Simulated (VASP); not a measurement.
# MnSe: equation of state with PBEsol

MnSe:

```
CELL_PARAMETERS angstrom
0.00000 2.63969 2.63969
2.63969 0.00000 2.63969
2.63969 2.63969 0.00000
ATOMIC_POSITIONS crystal
Se 0.50000 0.50000 0.50000
Mn 0.00000 0.00000 0.00000
```

The cell is a database's computed one.

```json
{"Program": "VASP 6.6.1", "Task": "equation of state", "Functional": "PBEsol", "Potentials or basis": "VASP PAW PBE potentials, release 64 (Se, Mn_pv)", "Cutoff": "520 eV", "k mesh": "8 × 8 × 8", "Occupations": "fermi-dirac, width 0.05 eV", "Spin": "collinear spin, ferromagnetic start", "Starting moments": "[0.0, 4.0] μB", "Ladder": "gaps", "Further INCAR settings": "ALGO = Normal; EDIFF = 1e-07"}
```

```yaml
Equilibrium_volume: "18.40 Å³/atom (rough: see the caveat)"
Bulk_modulus: 58 GPa (rough)
```

Energy against volume, from the lowest point:
| volume (Å³/atom) | energy (meV/atom) |
| --- | --- |
| 17.658 | 5.14 |
| 18.025 | 1.37 |
| 18.393 | 0.00 |
| 18.761 | 1.30 |
| 19.129 | 5.35 |

All runs of the series together: 110 s on 1 thread of Intel(R) Xeon(R) Platinum 8488C (Sapphire Rapids), with other jobs on the host.

Caveat: the fit is doubtful: noisy points or a state that changes with volume; the PAW data sets were made with another functional, which shifts forces and pressure a little.
